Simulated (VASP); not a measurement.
# PmSe (Fm-3m) in VASP: settings compared

One crystal, PmSe, is run at these levels: r2SCAN, LAK, r2SCAN+D3(BJ); tasks: relaxation of cell and atoms.

All numbers are computed with VASP 6.6.1; they aren't measurements. Logs are shortened: lines on timing, memory, paths and dates and some standing lists are left out, and cuts for length are marked.

### Step 1. Starting point

It takes space group Fm-3m (No. 225, cubic). Conventional cell: a = 5.921 Å, b = 5.921 Å, c = 5.921 Å, α = 90.00°, β = 90.00°, γ = 90.00°. Pm (site symmetry m-3m) has 6 Se at 2.96 Å as nearest neighbours. Around Se (site symmetry m-3m) lie 6 Pm at 2.96 Å.

The cell comes from a database or a generator and needn't be the stable form of this composition.

### Step 2. Relaxation of cell and atoms, r2SCAN, collinear spin, ferromagnetic start

Input file INCAR:

```
SYSTEM = PmSe
PREC = Accurate ; ENCUT = 600
EDIFF = 1E-7 ; ISMEAR = 0
SIGMA = 0.05 ; LREAL = .FALSE.
LASPH = .TRUE. ; NELM = 150
ALGO = Normal ; ISIF = 3
LWAVE = .FALSE. ; LCHARG = .FALSE.
ISPIN = 2 ; MAGMOM = 4 0
LORBIT = 11 ; LMAXMIX = 6
METAGGA = R2SCAN ; LMIXTAU = .TRUE.
IBRION = 2 ; NSW = 40
EDIFFG = -0.01
```

Input file KPOINTS:

```
Automatic mesh
0
G
  8 8 8
  0 0 0
```

Input file POSCAR:

```
PmSe
1.0
    0.0000000000      2.9605394209      2.9605394209
    2.9605394209      0.0000000000      2.9605394209
    2.9605394209      2.9605394209      0.0000000000
Pm Se
1 1
Direct
    0.0000000000      0.0000000000      0.0000000000
    0.5000000000      0.5000000000      0.5000000000
```

Potentials or basis: VASP PAW PBE potentials, release 64 (Pm, Se).

Run with:

```
$ cat potpaw_PBE.64/Pm/POTCAR potpaw_PBE.64/Se/POTCAR > POTCAR
$ mpirun -np 1 vasp_std > vasp.out
```

OUTCAR:

```text
SYSTEM = PmSe
   PREC = Accurate
   ENCUT = 600
   EDIFF = 1E-7
   ISMEAR = 0
   LREAL = .FALSE.
   LASPH = .TRUE.
   NELM = 150
   ISIF = 3
   ISPIN = 2
   LORBIT = 11
   METAGGA = R2SCAN
   IBRION = 2
   NSW = 40
   EDIFFG = -0.01

 ion  position               nearest neighbor table
   1  0.000  0.000  0.000-   2 2.96   2 2.96   2 2.96   2 2.96   2 2.96   2 2.96
   2  0.500  0.500  0.500-   1 2.96   1 2.96   1 2.96   1 2.96   1 2.96   1 2.96

  LATTYP: Found a face centered cubic cell.
 ALAT       =     5.9210788418

  Lattice vectors:

 A1 = (   0.0000000000,   2.9605394209,   2.9605394209)
 A2 = (   2.9605394209,   0.0000000000,   2.9605394209)
 A3 = (   2.9605394209,   2.9605394209,   0.0000000000)

Analysis of symmetry for initial positions (statically):
=====================================================================
 Subroutine PRICEL returns:
 Original cell was already a primitive cell.

 Routine SETGRP: Setting up the symmetry group for a
 face centered cubic supercell.

 Subroutine GETGRP returns: Found 48 space group operations
 (whereof 48 operations were pure point group operations)
 out of a pool of 48 trial point group operations.

The static configuration has the point symmetry O_h .

Analysis of symmetry for dynamics (positions and initial velocities):
=====================================================================
 Subroutine PRICEL returns:
 Original cell was already a primitive cell.

 Routine SETGRP: Setting up the symmetry group for a
 face centered cubic supercell.

 Subroutine GETGRP returns: Found 48 space group operations
 (whereof 48 operations were pure point group operations)
 out of a pool of 48 trial point group operations.

The dynamic configuration has the point symmetry O_h .

Analysis of structural, dynamic, and magnetic symmetry:
=====================================================================
 Subroutine PRICEL returns:
 Original cell was already a primitive cell.

 Routine SETGRP: Setting up the symmetry group for a
 face centered cubic supercell.

 Subroutine GETGRP returns: Found 48 space group operations
 (whereof 48 operations were pure point group operations)
 out of a pool of 48 trial point group operations.

The overall configuration has the point symmetry O_h .

 Subroutine INISYM returns: Found 48 space group operations
 (whereof 48 operations are pure point group operations),
 and found     1 'primitive' translations

----------------------------------------------------------------------------------------

                                     Primitive cell

  volume of cell :      51.8970

  direct lattice vectors                    reciprocal lattice vectors
     0.000000000  2.960539421  2.960539421    -0.168888141  0.168888141  0.168888141
     2.960539421  0.000000000  2.960539421     0.168888141 -0.168888141  0.168888141
     2.960539421  2.960539421  0.000000000     0.168888141  0.168888141 -0.168888141

  length of vectors
     4.186835001  4.186835001  4.186835001     0.292522842  0.292522842  0.292522842

  position of ions in fractional coordinates (direct lattice)
     0.000000000  0.000000000  0.000000000
     0.500000000  0.500000000  0.500000000

  ion indices of the primitive-cell ions
   primitive index   ion index
                 1           1
                 2           2

----------------------------------------------------------------------------------------

 KPOINTS: Automatic mesh

Automatic generation of k-mesh.
 Grid dimensions read from file:
 generate k-points for:    8    8    8

 Generating k-lattice:

  Cartesian coordinates                     Fractional coordinates (reciprocal lattice)
    -0.021111018  0.021111018  0.021111018     0.125000000  0.000000000  0.000000000
     0.021111018 -0.021111018  0.021111018     0.000000000  0.125000000  0.000000000
     0.021111018  0.021111018 -0.021111018     0.000000000  0.000000000  0.125000000

  Length of vectors
     0.036565355  0.036565355  0.036565355

  Shift w.r.t. Gamma in fractional coordinates (k-lattice)
     0.000000000  0.000000000  0.000000000

 Subroutine IBZKPT returns following result:
 ===========================================

 Found     29 irreducible k-points:

 Following reciprocal coordinates:
            Coordinates               Weight
  0.000000  0.000000  0.000000      1.000000
  0.125000  0.000000  0.000000      8.000000
  0.250000  0.000000  0.000000      8.000000
  0.375000  0.000000  0.000000      8.000000
  0.500000  0.000000  0.000000      4.000000
  0.125000  0.125000  0.000000      6.000000
[... 16 lines left out ...]
  0.500000  0.250000  0.125000     48.000000
 -0.375000  0.250000  0.125000     24.000000
 [... further k-points ...]
   k-points           NKPTS =     29   k-points in BZ     NKDIM =     29   number of bands    NBANDS=     16
   number of dos      NEDOS =    301   number of ions     NIONS =      2
   total plane-waves  NPLWV =  46656
   dimension x,y,z NGX =    36 NGY =   36 NGZ =   36
   dimension x,y,z NGXF=    72 NGYF=   72 NGZF=   72
   ions per type =               1   1
   NGX,Y,Z   is equivalent  to a cutoff of  14.29, 14.29, 14.29 a.u.
   NGXF,Y,Z  is equivalent  to a cutoff of  28.59, 28.59, 28.59 a.u.
 SYSTEM =  PmSe
   PREC   = accura    normal or accurate (medium, high low for compatibility)
   ISTART =      0    job   : 0-new  1-cont  2-samecut
   ICHARG =      2    charge: 1-file 2-atom 10-const
   ISPIN  =      2    spin polarized calculation?
   LNONCOLLINEAR =      F non collinear calculations
   LSORBIT =      F    spin-orbit coupling
   LASPH  =      T    aspherical Exc in radial PAW
   ENCUT  =  600.0 eV  44.10 Ry    6.64 a.u.   8.36  8.36  8.36*2*pi/ulx,y,z
   NELM   =    150;   NELMIN=  2; NELMDL= -5     # of ELM steps
   EDIFF  = 0.1E-06   stopping-criterion for ELM
   LREAL  =      F    real-space projection
   EDIFFG = -.1E-01   stopping-criterion for IOM
   NSW    =     40    number of steps for IOM
   IBRION =      2    ionic relax: 0-MD 1-quasi-New 2-CG
   NFREE  =      1    steps in history (QN), initial steepest desc. (CG)
   ISIF   =      3    stress and relaxation
   ISYM   =      2    0-nonsym 1-usesym 2-fastsym
   POTIM  = 0.5000    time-step for ionic-motion
   TEBEG  =    0.0;   TEEND  =   0.0 temperature during run
   PSTRESS=    0.0 pullay stress
   NELECT =      21.0000    total number of electrons
   NUPDOWN=      -1.0000    fix difference up-down
   EMIN   =  10.00;   EMAX   =-10.00  energy-range for DOS
[... 5 lines left out ...]
     AMIX     =   0.40;   BMIX     =  1.00
     AMIX_MAG =   1.60;   BMIX_MAG =  1.00
  volume/ion in A,a.u.               =      25.95       175.11
  Fermi-wavevector in a.u.,A,eV,Ry     =   1.210878  2.288228 19.949212  1.466226
  Thomas-Fermi vector in A             =   2.346411
   LORBIT       =     11    0 simple, 1 ext, 2 COOP (PROOUT), +10 PAW based schemes
   METAGGA = R2SCAN    functional components
   LHFCALC =     F    Hartree Fock is set to
   AEXX    =    0.0000 exact exchange contribution
   IVDW    =     0    specifies the selected vdW correction
   LEPSILON=     F    determine dielectric tensor
   LRPA    =     F    only Hartree local field effects (RPA)
 conjugate gradient relaxation of ions
 spin polarized calculation
 Gauss-broadening in eV      SIGMA  =   0.05
  energy-cutoff  :      600.00
  volume of cell :       51.90
 maximum number of plane-waves:      1759
 NGX is ok and might be reduce to    36
   NGX = 17   NGY = 17   NGZ = 17

--------------------------------------- Ionic step        1  -------------------------------------------

 number of electron      21.0000002 magnetization       4.7834105

 Free energy of the ion-electron system (eV)
  ---------------------------------------------------
  ext. energy  EPLUGINS =         0.00000000
  ---------------------------------------------------
  free energy    TOTEN  =       -53.40763267 eV

  energy without entropy =      -53.39186141  energy(sigma->0) =      -53.39974704

------------------------ aborting loop because EDIFF is reached ----------------------------------------

  FORCE on cell =-STRESS in cart. coord.  units (eV):
  Direction    XX          YY          ZZ          XY          YZ          ZX
  --------------------------------------------------------------------------------------
  -------------------------------------------------------------------------------------
  Total        1.2114694      1.2114694      1.2114694      0.0000000      0.0000000      0.0000000
  in kB       37.4007659     37.4007659     37.4007659      0.0000000      0.0000000      0.0000000
  external PRESSURE =      37.4007659 kB  Pullay stress =       0.0000000 kB
[... 57 lines left out ...]
  energy  without entropy=      -53.4249917838  energy(sigma->0) =      -53.43303620

--------------------------------------- Ionic step        3  -------------------------------------------

 number of electron      20.9999997 magnetization       4.8658804

 Free energy of the ion-electron system (eV)
  ---------------------------------------------------
  ext. energy  EPLUGINS =         0.00000000
  ---------------------------------------------------
  free energy    TOTEN  =       -53.44606213 eV

  energy without entropy =      -53.43019968  energy(sigma->0) =      -53.43813090

 E-fermi :   6.3588     XC(G=0): -10.2697

 val. band max:        6.3583064225   @ k =   0.3750   0.2500   0.1250
 cond. band min:       6.3593119960   @ k =  -0.3750   0.2500   0.1250
 fundamental gap:      0.0010055735
 Fermi energy:         6.3588449624

 spin component 1

 k-point     1 :       0.0000    0.0000    0.0000
  band No.  band energies     occupation
      1     -34.1689      1.00000
      2     -14.0026      1.00000
      3     -14.0015      1.00000
      4     -14.0015      1.00000
      5      -8.4155      1.00000
      6       3.2723      1.00000
[... 8 lines left out ...]
     15       6.9112      0.00000
     16       6.9115      0.00000
[... 422 lines left out ...]
      2     -14.3507      1.00000
      3     -14.1094      1.00000
      4     -14.0557      1.00000
      5      -7.6297      1.00000
      6       0.9233      1.00000
[... 8 lines left out ...]
     15       7.3481      0.00000
     16       8.2696      0.00000

 [... further k-points ...]

 spin component 2

 k-point     1 :       0.0000    0.0000    0.0000
  band No.  band energies     occupation
      1     -31.7271      1.00000
      2     -12.2855      1.00000
      3     -12.2855      1.00000
      4     -12.2854      1.00000
      5      -8.4062      1.00000
      6       3.4163      1.00000
[... 8 lines left out ...]
     15       9.0415      0.00000
     16      10.3697      0.00000
[... 466 lines left out ...]
  FREE ENERGIE OF THE ION-ELECTRON SYSTEM (eV)
  ---------------------------------------------------
  free  energy   TOTEN  =       -53.4460621342 eV

  energy  without entropy=      -53.4301996754  energy(sigma->0) =      -53.43813090

 reached required accuracy - stopping structural energy minimisation

 total charge

# of ion       s       p       d       f       tot
--------------------------------------------------
    1        2.011   5.563   0.365   4.478  12.417
    2        1.429   2.523   0.023   0.000   3.976
--------------------------------------------------
tot          3.440   8.087   0.388   4.478  16.392

 magnetization (x)

# of ion       s       p       d       f       tot
--------------------------------------------------
    1       -0.032   0.003   0.100   4.440   4.511
    2       -0.007  -0.067   0.013   0.000  -0.061
--------------------------------------------------
tot         -0.039  -0.065   0.113   4.440   4.449
```

Wall time 9.1 min (1 thread of Intel Xeon Platinum 8559C (Emerald Rapids), shared host); peak memory 0.31 GiB.

Results:

| Item | Value |
| --- | --- |
| Free energy | -53.4461 eV |
| Relaxed volume | 27.65 Å³/atom |
| Relaxed cell | a = 4.276 Å, b = 4.276 Å, c = 4.276 Å, α = 60.00°, β = 60.00°, γ = 60.00° |
| Space group after relaxing (to 0.05 Å) | Fm-3m (No. 225) |
| Energy gained by relaxing | 19.2 meV/atom |
| Ionic steps | 3 |
| Pressure after relaxing | 0.0 GPa |
| Band gap on the k mesh | none (metal or under the smearing width) |
| Net moment | 4.87 μB per cell |
| Site moments | Pm +4.51; Se -0.06 μB |
| Valence electrons inside the program's atomic spheres | Pm 12.42; Se 3.98 |

The path:
| step | energy change (eV) | largest force (eV/Å) | pressure (GPa) | volume (Å³) |
| --- | --- | --- | --- | --- |
| 1 | 0.0000 | 0.0000 | 3.74 | 51.90 |
| 2 | -0.0334 | 0.0000 | -1.19 | 56.58 |
| 3 | -0.0384 | 0.0000 | -0.01 | 55.30 |

Final structure:
```
CELL_PARAMETERS angstrom
0.00000 3.02389 3.02389
3.02389 0.00000 3.02389
3.02389 3.02389 0.00000
ATOMIC_POSITIONS crystal
Pm 0.00000 0.00000 0.00000
Se 0.50000 0.50000 0.50000
```

Levels at points of the mesh, in eV from the Fermi level:
Spin up:
```
           k point  band 10  band 11  band 12  band 13  band 14  band 15  band 16
(0.00, 0.00, 0.00)    -1.41    -1.41     0.44     0.44     0.44     0.55     0.55
(0.50, 0.00, 0.00)    -1.53    -1.41    -0.15    -0.01    -0.01     0.95     2.91
(0.50, 0.50, 0.00)    -1.38    -1.33    -1.33    -0.05     0.14     0.14     1.05
```
Spin down:
| k point | band 4 | band 5 | band 6 | band 7 | band 8 | band 9 | band 10 | band 11 | band 12 | band 13 |
| --- | --- | --- | --- | --- | --- | --- | --- | --- | --- | --- |
| (0.00, 0.00, 0.00) | -18.64 | -14.77 | -2.94 | -2.94 | -2.94 | 1.25 | 1.25 | 1.25 | 1.77 | 2.23 |
| (0.50, 0.00, 0.00) | -18.67 | -13.67 | -5.71 | -4.31 | -4.31 | 2.33 | 3.26 | 3.54 | 3.54 | 3.77 |
| (0.50, 0.50, 0.00) | -18.78 | -14.46 | -4.21 | -3.33 | -3.33 | -0.72 | 3.12 | 3.46 | 3.47 | 3.70 |

Caveat: the magnetic or orbital state may not be the lowest; the PAW data sets were made with another functional, which shifts forces and pressure a little; spin-orbit coupling is left out, which moves the levels of the heavy elements; without U or exact exchange the f levels are misplaced, which can close gaps and shift moments and volumes. The state reached can hang on the start; a lower one may exist.

### Step 3. Relaxation of cell and atoms, LAK, collinear spin, ferromagnetic start

Input file INCAR:

```
SYSTEM = PmSe
  PREC = Accurate
  ENCUT = 600
  EDIFF = 1E-6
  ISMEAR = 0
  SIGMA = 0.05
  LREAL = .False.
  LASPH = .True.
  NELM = 120
  ALGO = Normal
  ISIF = 3
  LWAVE = .False.
  LCHARG = .False.
  ISPIN = 2
  MAGMOM = 4 0
  LORBIT = 11
  LMAXMIX = 6
  METAGGA = LAK
  LMIXTAU = .True.
  IBRION = 2
  NSW = 60
  EDIFFG = -0.01
```

Input file KPOINTS:

```
regular mesh
0
Gamma
  8 8 8
  0 0 0
```

POSCAR is that of step 2.

Potentials or basis: VASP PAW PBE potentials, release 64 (Pm, Se).

Run with:

```
$ cat potpaw_PBE.64/Pm/POTCAR potpaw_PBE.64/Se/POTCAR > POTCAR
$ mpirun -np 1 vasp_std > vasp.out
```

It took 17 min on 1 thread of Intel Xeon Platinum 8559C (Emerald Rapids), shared host; peak memory 0.33 GiB.

Results (log left out):

```
Free energy                                           : 49.1636 eV
Relaxed volume                                        : 29.13 Å³/atom
Relaxed cell                                          : a = 4.351 Å, b = 4.351 Å, c = 4.351 Å, α = 60.00°, β = 60.00°, γ = 60.00°
Space group after relaxing (to 0.05 Å)                : Fm-3m (No. 225)
Energy gained by relaxing                             : 69.5 meV/atom
Ionic steps                                           : 8
Pressure after relaxing                               : 0.0 GPa
Band gap on the k mesh                                : none (metal or under the smearing width)
Net moment                                            : 4.89 μB per cell
Site moments                                          : Pm +4.53; Se -0.09 μB
Valence electrons inside the program's atomic spheres : Pm 12.44; Se 3.94
```

The path:
```csv
step,energy change (eV),largest force (eV/Å),pressure (GPa),volume (Å³)
1,0.0000,0.0000,7.64,51.90
2,-0.1108,0.0000,-2.54,61.76
3,-0.1390,0.0000,0.09,58.34
4,-0.1389,0.0000,-0.29,58.48
5,-0.1388,0.0000,0.21,58.06
6,-0.1390,0.0000,-0.15,58.33
7,-0.1390,0.0000,0.09,58.22
8,-0.1390,0.0000,-0.05,58.26
```

Final structure:
```
Pm Se
1.0
     0.00000    3.07695    3.07695
     3.07695    0.00000    3.07695
     3.07695    3.07695    0.00000
Pm Se
1 1
Direct
  0.00000 0.00000 0.00000
  0.50000 0.50000 0.50000
```

Levels at points of the mesh, in eV from the Fermi level:
Spin up:
| k point | band 9 | band 10 | band 11 | band 12 | band 13 | band 14 | band 15 | band 16 |
| --- | --- | --- | --- | --- | --- | --- | --- | --- |
| (0.00, 0.00, 0.00) | -1.58 | -1.57 | -1.57 | 0.36 | 0.36 | 0.36 | 0.64 | 0.64 |
| (0.50, 0.00, 0.00) | -1.68 | -1.67 | -1.57 | -0.15 | -0.01 | -0.01 | 1.28 | 2.91 |
| (0.50, 0.50, 0.00) | -1.67 | -1.49 | -1.49 | -1.16 | -0.05 | 0.11 | 0.11 | 1.39 |
Spin down:
| k point | band 5 | band 6 | band 7 | band 8 | band 9 | band 10 | band 11 | band 12 |
| --- | --- | --- | --- | --- | --- | --- | --- | --- |
| (0.00, 0.00, 0.00) | -14.72 | -3.07 | -3.07 | -3.07 | 1.36 | 1.36 | 1.36 | 1.93 |
| (0.50, 0.00, 0.00) | -13.76 | -5.56 | -4.30 | -4.30 | 2.70 | 3.66 | 3.78 | 3.92 |
| (0.50, 0.50, 0.00) | -14.45 | -4.22 | -3.43 | -3.43 | -0.45 | 3.41 | 3.65 | 3.99 |

Caveat: the magnetic or orbital state may not be the lowest; the PAW data sets were made with another functional, which shifts forces and pressure a little; spin-orbit coupling is left out, which moves the levels of the heavy elements; without U or exact exchange the f levels are misplaced, which can close gaps and shift moments and volumes. The state reached can hang on the start; a lower one may exist.

[end of part 1 of 2]
